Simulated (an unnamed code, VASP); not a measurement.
## VSO5 (P4/n): VASP beside the unnamed code

Aim: how closely do two programs agree when they are given the same cell, functional and k mesh? The cell is taken from a series of runs on this material, whose earlier steps may have relaxed, scaled, displaced or heated it; both programs get it as it stands.

Calculated with the unnamed code; plane waves, with VASP 6.6.1 beside it; PBEsol, DFT+U.

### 1. Starting point

The structure is tetragonal, space group P4/n (No. 85). The conventional cell has a = 6.257 Å, b = 6.257 Å, c = 3.967 Å, α = 90.00°, β = 90.00°, γ = 90.00°. Nearest to V lie 5 O at 1.62 to 2.00 Å. S has 4 O at 1.47 Å nearest. Nearest to O lie 1 S at 1.47 Å and 1 V at 2.00 Å. Nearest to O lie 1 V at 1.62 Å. Farther neighbours and most contacts between anions are not listed.

### 2. The unnamed code: relaxation of cell and atoms, PBEsol, DFT+U

The unnamed code runs on its default PAW (the set named soft_2) files.

The relaxed volume is the usual yardstick between codes: in a stiff, nearly cubic crystal its relative difference is about their pressure difference at one cell divided by the bulk modulus.

Input file input.yaml:

```yaml
crystal:
  lattice:
    - [6.2565464, 0.0, 0.0]
    - [0.0, 6.2565464, 0.0]
    - [0.0, 0.0, 3.9670382]
  atoms:
    - { symbol: V, position: [0.5, 0.0, 0.6251903], spin: 1.0 }
    - { symbol: V, position: [0.0, 0.5, 0.3748097], spin: -1.0 }
    - { symbol: S, position: [0.0, 0.0, 0.5] }
    - { symbol: S, position: [0.5, 0.5, 0.5] }
    - { symbol: O, position: [0.31231059, 0.46689263, 0.28459802] }
    - { symbol: O, position: [0.96689263, 0.18768941, 0.28459802] }
    - { symbol: O, position: [0.0, 0.5, 0.78248476] }
    - { symbol: O, position: [0.5, 0.0, 0.21751524] }
    - { symbol: O, position: [0.03310737, 0.81231059, 0.28459802] }
    - { symbol: O, position: [0.68768941, 0.53310737, 0.28459802] }
    - { symbol: O, position: [0.81231059, 0.96689263, 0.71540198] }
    - { symbol: O, position: [0.46689263, 0.68768941, 0.71540198] }
    - { symbol: O, position: [0.53310737, 0.31231059, 0.71540198] }
    - { symbol: O, position: [0.18768941, 0.03310737, 0.71540198] }
magnetization:
  spin_polarized: true
  initial_magnetization: 0
  spin_locking: { lock_magnetization: hard }
basis:
  ecutwfc: 420
  xc_grid: 2
hamiltonian:
  xc: pbesol
  hubbard: { sites: [{ species: V, l: d, u_eff: 4.0 }] }
kpoints:
  mp_grid: { grid: [5, 5, 7] }
scf:
  occupations: { method: fixed }
  max_iter: 100
relax:
  f_tol: 0.005
  max_steps: 60
  cell: {}
output:
  forces: true
  stress: true
checkpoint:
  write: "../cell.run"
  compress: false
  write_wavefunctions: false
  write_every: 100000
```

The run is started by

```console
dft run input.yaml --threads 8 --pin off --max-ram 17899MiB --backend cpu --events-out ev --progress --plain --runs-dir out
```

Numbers of over 12 decimals in the logs are rounded to 6 here.

The program printed:

```text
V: projections on atomic orbitals take those of the free atom [Ne] 3s2 3p6 3d3 4s2, of charge +0.00 (hamiltonian.pseudopotentials.projection_atoms); the dataset's partial waves leave at most 5.8e-7 of an orbital's norm unspanned inside its sphere
S: projections on atomic orbitals take those of the free atom [Ne] 3s2 3p4, of charge +0.00 (hamiltonian.pseudopotentials.projection_atoms); the dataset's partial waves leave at most 1.6e-7 of an orbital's norm unspanned inside its sphere
O: projections on atomic orbitals take those of the free atom [He] 2s2 2p4, of charge +0.00 (hamiltonian.pseudopotentials.projection_atoms); the dataset's partial waves leave at most 1.9e-8 of an orbital's norm unspanned inside its sphere
Engine: dft, aarch64-unknown-linux-gnu
Pseudopotentials: kind: paw
Pseudopotential: V, paw, valence charge 13, recommended cutoff 420 eV (normal), V.paw
Pseudopotential: S, paw, valence charge 6, recommended cutoff 420 eV (normal), S.paw
Pseudopotential: O, paw, valence charge 6, recommended cutoff 420 eV (normal), O.paw
Functional definition: PBEsol
  exchange = pbesol_x
  correlation = pbesol_c
Crystal: 14 atoms, lattice volume = 155.287 Å³
Basis set: ecut = 420 eV, 3049 PW (Γ), exchange–correlation on 90×90×54 points (8 copies of the dense FFT grid, shifted against one another)
Bands: 63, of which v1, the nominal top of the filled ones, is band 49 counted from 1 (48 counted from 0)
Symmetry: 4 space group operations
Space group: P4 (ITA 75), of the structure as read, at distance tolerance 5.4e-5 Å
Magnetic group: BNS 85.62 (UNI 722), of the structure as read, at distance tolerance 5.4e-5 Å
k-points: 28 of 175 (time reversal used)
Non-local potential: V, projectors of the file, l = 0: 3, l = 1: 2, l = 2: 3, l = 3: 1
Non-local potential: S, projectors of the file, l = 0: 2, l = 1: 2, l = 2: 2
Non-local potential: O, projectors of the file, l = 0: 2, l = 1: 2, l = 2: 1
PAW form: soft (Blöchl's): semilocal exchange-correlation on the pseudo side does not see the compensation charge
PAW frozen core: V, regenerated for the run's functional, and the local potential with it (the file was generated under x = pbe(κ = 0.804, μ = 0.219515), c = pbe(β = 0.066725))
PAW frozen core: S, regenerated for the run's functional, and the local potential with it (the file was generated under x = pbe(κ = 0.804, μ = 0.219515), c = pbe(β = 0.066725))
PAW frozen core: O, regenerated for the run's functional, and the local potential with it (the file was generated under x = pbe(κ = 0.804, μ = 0.219515), c = pbe(β = 0.066725))
PAW one-centre angular grid: V, 590 points (default); XC on 64 Gauss nodes
PAW one-centre angular grid: S, 110 points (default); XC on 64 Gauss nodes
PAW one-centre angular grid: O, 110 points (default); XC on 64 Gauss nodes
Initial density: superposition of atomic densities (chi_scale 0.1, normalization cell, long waves kept (reshape's long-wave potential 0.05 eV rms))
Starting moments: Σ|m| = 2 μB on 2 of 14 sites
Starting magnetic order: antiferromagnet; an inversion exchanges its spin sublattices: spin-degenerate at every k-point
Initial wavefunctions: pseudopotential atomic-orbital guess
Functional: x = pbesol(κ = 0.804, μ = 0.123457), c = pbesol(β = 0.046)
SCF iter   1: F=—  HF=-13148.486863 eV  |F-HF|=—  |Δ(HF+E_count)|=         —  Δρ=7.34e-2 (↑7.34e-2 ↓7.34e-2)  dr2=4.58e1  dr2_m=6.19e-1  M=0.000 μB ∫|m|=3.362 μB  β_m=0.30  ethr=3.10e-3  ⟨swp⟩=4.1  Hψ=12181  notcnv=0  defer=569
preconditioner: auto → Resta (q_TF=auto, 2.527 Å⁻¹)  ε∞=5.7  [insulator: Δε(μ)=0.217 eV  Ē_g=12.400 eV  n_scr=38 (ndim 8)  ℏωp=27.0 eV  f_vac=0.015  ε∞_Penn≈5.7]
spin=Collinear: Resta preconditioning applied to the charge; magnetization (m = ρ↑ − ρ↓) channel mixes plain (no charge-response kernel on spin).
SCF iter   2: F=—  HF=-13142.857391 eV  |F-HF|=—  |Δ(HF+E_count)|=    5.63e0  Δρ=4.38e-2 (↑4.38e-2 ↓4.38e-2)  dr2=1.07e1  dr2_m=2.81e-1  M=0.000 μB ∫|m|=2.848 μB  β_m=0.34  ethr=3.10e-3  ⟨swp⟩=3.0  Hψ=7341  notcnv=0  defer=667
SCF iter   3: F=—  HF=-13141.554182 eV  |F-HF|=—  |Δ(HF+E_count)|=    1.30e0  Δρ=2.39e-2 (↑2.39e-2 ↓2.39e-2)  dr2=3.13e0  dr2_m=1.48e-1  M=0.000 μB ∫|m|=3.014 μB  β_m=0.46  ethr=3.10e-3  ⟨swp⟩=2.0  Hψ=6328  notcnv=0  defer=303
SCF iter   4: F=—  HF=-13141.449302 eV  |F-HF|=—  |Δ(HF+E_count)|=   1.05e-1  Δρ=8.45e-3 (↑8.45e-3 ↓8.45e-3)  dr2=2.38e-1  dr2_m=1.17e-2  M=0.000 μB ∫|m|=2.916 μB  β_m=0.60  ethr=3.10e-3  ⟨swp⟩=2.0  Hψ=5996  notcnv=0  defer=434
SCF iter   5: F=—  HF=-13141.512699 eV  |F-HF|=—  |Δ(HF+E_count)|=   6.34e-2  Δρ=3.96e-3 (↑3.96e-3 ↓3.96e-3)  dr2=8.04e-2  dr2_m=1.47e-3  M=0.000 μB ∫|m|=2.860 μB  β_m=0.58  ethr=2.43e-4  ⟨swp⟩=2.0  Hψ=5096  notcnv=0  defer=672
[...]
- { symbol: O, position: [0.5, 0, 0.224508] }
    - { symbol: O, position: [0.035351, 0.811885, 0.284755] }
    - { symbol: O, position: [0.688115, 0.535351, 0.284755] }
    - { symbol: O, position: [0.811885, 0.964648, 0.715244] }
    - { symbol: O, position: [0.464648, 0.688115, 0.715244] }
    - { symbol: O, position: [0.535352, 0.311885, 0.715244] }
    - { symbol: O, position: [0.188115, 0.035352, 0.715244] }
[...]
SCF iter   9: F=—  HF=-13141.589745 eV  |F-HF|=—  |Δ(HF+E_count)|=   2.34e-5  Δρ=2.88e-4 (↑2.88e-4 ↓2.05e-4)  dr2=3.96e-4  dr2_m=6.75e-6  M=0.000 μB ∫|m|=2.816 μB  β_m=0.64  ethr=5.79e-7  ⟨swp⟩=2.0  Hψ=5300  notcnv=0  defer=628
SCF iter  10: F=—  HF=-13141.589704 eV  |F-HF|=—  |Δ(HF+E_count)|=   4.12e-5  Δρ=8.61e-5 (↑6.26e-5 ↓8.61e-5)  dr2=1.94e-5  dr2_m=3.83e-6  M=0.000 μB ∫|m|=2.812 μB  β_m=0.82  ethr=4.04e-7  ⟨swp⟩=2.0  Hψ=4385  notcnv=0  defer=490
SCF iter  11: F=—  HF=-13141.589689 eV  |F-HF|=—  |Δ(HF+E_count)|=   1.50e-5  Δρ=2.01e-5 (↑1.97e-5 ↓2.01e-5)  dr2=5.35e-7  dr2_m=4.05e-7  M=0.000 μB ∫|m|=2.810 μB  β_m=0.91  ethr=1.98e-8  ⟨swp⟩=2.0  Hψ=4639  notcnv=0  defer=280
SCF iter  12: F=—  HF=-13141.589690 eV  |F-HF|=—  |Δ(HF+E_count)|=   1.15e-6  Δρ=1.13e-5 (↑1.04e-5 ↓1.13e-5)  dr2=3.87e-7  dr2_m=6.00e-8  M=0.000 μB ∫|m|=2.809 μB  β_m=0.91  ethr=1.02e-10  ⟨swp⟩=3.2  Hψ=8494  notcnv=0
SCF iter  13: F=—  HF=-13141.589690 eV  |F-HF|=—  |Δ(HF+E_count)|=   1.42e-7  Δρ=6.14e-6 (↑6.14e-6 ↓5.60e-6)  dr2=1.48e-7  dr2_m=7.73e-9  M=0.000 μB ∫|m|=2.809 μB  β_m=0.83  ethr=3.95e-10  ⟨swp⟩=2.0  Hψ=5496  notcnv=0  defer=280
SCF iter  14: F=-13141.589690 eV  HF=-13141.589690 eV  |F-HF|=8.22e-9  |Δ(HF+E_count)|=   5.80e-9  Δρ=2.20e-6 (↑2.20e-6 ↓2.06e-6)  dr2=2.44e-8  dr2_m=8.67e-10  M=0.000 μB ∫|m|=2.808 μB  ethr=1.02e-10  ⟨swp⟩=3.0  Hψ=7818  notcnv=0
SCF 1 converged in 14 iterations: F = -13141.589690 eV  dr2 = 2.44e-8
a single-point calculation of the run's input, under the relaxation's own `scf.mixing.negative_modes` where the relaxation goes by `scf.lower_state_search: light` itself or types `scf.max_iter`, was made at the relaxed geometry, from the atoms, in 14 SCF iterations in all. It converged +0.0 meV from the relaxation's final energy, with moments (0.73, -0.73, 0.00, 0.00, 0.00, 0.00, 0.13, -0.13, 0.00, 0.00, 0.00, 0.00, 0.00, 0.00 Bohr magnetons, atom by atom), which does not count as lower, and the relaxation's result stands. No further magnetic order was relaxed to its end, and one can end lower (see `relax.adjacent_minimum`).
SCF converged after 7 iterations
Stability checked in part: among states of this total moment the steps that led to this state did not find it unstable. No probe was made; neither looks for a lower state of another moment (fixed_total_moment; see scf.lower_state_search)
Magnetization: 0.0000 μB (49.0000 up, 49.0000 down)
Absolute magnetization: 2.8145 μB (∫|ρ↑−ρ↓|, with the PAW one-centre terms)
Spin contamination: 1.0462 ħ² per cell (⟨S²⟩ above its minimum at these occupations)
Per-site moments (μB) at R_I (Å): [(0.731333, 0.660159), (-0.731334, 0.660159), (4.733048268078957e-8, 0.612029), (4.733048249895291e-8, 0.612029), (0.00152103, 0.612031), (0.00152103, 0.612031), (0.133122, 0.660159), (-0.133122, 0.660159), (0.00152103, 0.612031), (0.00152103, 0.612031), (-0.00152089, 0.612029), (-0.00152089, 0.612029), (-0.00152089, 0.612029), (-0.00152089, 0.612029)]
Free energy (F): -13141.589690 eV
Harris-Foulkes:  -13141.589690 eV  (|F-HF|=5.46e-11)
Internal energy: -13141.589690 eV  (E = F + TS)
E sigma→0 (E₀):  -13141.589690 eV
Fermi energy:    5.212579 (↑ 5.212565, ↓ 5.212579) eV
--- Per-component energies (eV) ---
  E_band       = -823.838000
  E_kinetic    = 2659.339286
  E_local      = -7308.484339  (includes V_loc(G=0)·N_el)
  E_nonlocal   = 442.815224
  E_hartree    = 2789.206352
  E_xc         = -1176.862374
  E_vxc        = -1435.719776  (∫ρ·V_xc dr)
  E_hubbard    = 6.444860  (on-site DFT+U / exact-exchange correction)
  E_vhub       = 0.134947  (the Hubbard potential's part of the band-sum identity)
  E_paw        = -4865.227451  (= ΣΔE_a)
  E_vpaw       = -760.361074  (= ΣTr[D̂ρ^β])
  E_aug_tail   = 0.025044  (compensation charges beyond the density's cutoff)
  E_ewald      = -5689.622427
  E_core_change = 0.776136  (= ΣΔE_core)
  E_smearing   = -0.000000  (= −TS)
  E_closure    = -0.000000  (closes the sum)
  Σ components = -13141.589690   (vs F -13141.589690, Δ=0.00e0)
--- Forces (eV/Å), atoms counted from 1 ---
  atom   1  V     -0.00000000     0.00000000     0.00248110
  atom   2  V      0.00000000     0.00000000    -0.00247803
  atom   3  S      0.00000000     0.00000000    -0.00028205
  atom   4  S     -0.00000000    -0.00000000    -0.00028205
  atom   5  O      0.00078446    -0.00010442    -0.00200348
  atom   6  O     -0.00010442    -0.00078446    -0.00200348
  atom   7  O      0.00000000     0.00000000     0.00181187
  atom   8  O      0.00000000     0.00000000    -0.00186559
  atom   9  O      0.00010442     0.00078446    -0.00200348
  atom  10  O     -0.00078446     0.00010442    -0.00200348
  atom  11  O      0.00078039    -0.00010498     0.00215583
  atom  12  O     -0.00010498    -0.00078039     0.00215583
  atom  13  O      0.00010498     0.00078039     0.00215583
  atom  14  O     -0.00078039     0.00010498     0.00215583
  max |Σ_I F_I| component: 5.34e-6 eV/Å
--- Stress (GPa, compression-positive) ---
       -0.002166       0.000004       0.000000
       -0.000004      -0.002166       0.000000
        0.000000       0.000000       0.034073
  P = ⅓ Tr σ = 0.0099 GPa (0.099 kbar)
--- Relaxed structure (12 steps of the walk, 12 accepted, 3 SCFs on fresh bases) ---
  F+E_penalty+E_count = -13141.58968989 eV   max|allowed force component| = 2.481e-3 eV/Å   (the final SCF, on the basis selected at the relaxed cell)
  cell:  # Å, volume = 159.3581 Å³
    - [6.277917, 0, 0]
    - [0, 6.277917, 0]
    - [0, 0, 4.043366]
  atoms:
    - { symbol: V, position: [0.5, 0, 0.620313] }
    - { symbol: V, position: [0, 0.5, 0.379688] }
    - { symbol: S, position: [0, 0, 0.500001] }
    - { symbol: S, position: [0.5, 0.5, 0.500001] }
    - { symbol: O, position: [0.311885, 0.464649, 0.284755] }
    - { symbol: O, position: [0.964649, 0.188115, 0.284755] }
    - { symbol: O, position: [0, 0.5, 0.775493] }
    - { symbol: O, position: [0.5, 0, 0.224508] }
    - { symbol: O, position: [0.035351, 0.811885, 0.284755] }
    - { symbol: O, position: [0.688115, 0.535351, 0.284755] }
    - { symbol: O, position: [0.811885, 0.964648, 0.715244] }
    - { symbol: O, position: [0.464648, 0.688115, 0.715244] }
    - { symbol: O, position: [0.535352, 0.311885, 0.715244] }
    - { symbol: O, position: [0.188115, 0.035352, 0.715244] }
```

The job ended after 4.2 min (8 threads of Arm Neoverse N1, shared host; peak memory 1.1 GiB).

(Part 1 of 2 ends here.)

[Lines on the potential files, build, host, timing and source positions are cut from VASP's logs without a mark.]

[Logs are printed without paths, hosts, clocks, repeated set-up lines and the standing remarks that a program may print on its own settings, such as how far it seeks lower states.]

[Hosts, paths, dates, database ids (printed as entryN), source tags and the programs' standing remarks are cut or masked in the printed files.]

[VASP runs that did not converge can be left out without a line of their own.]
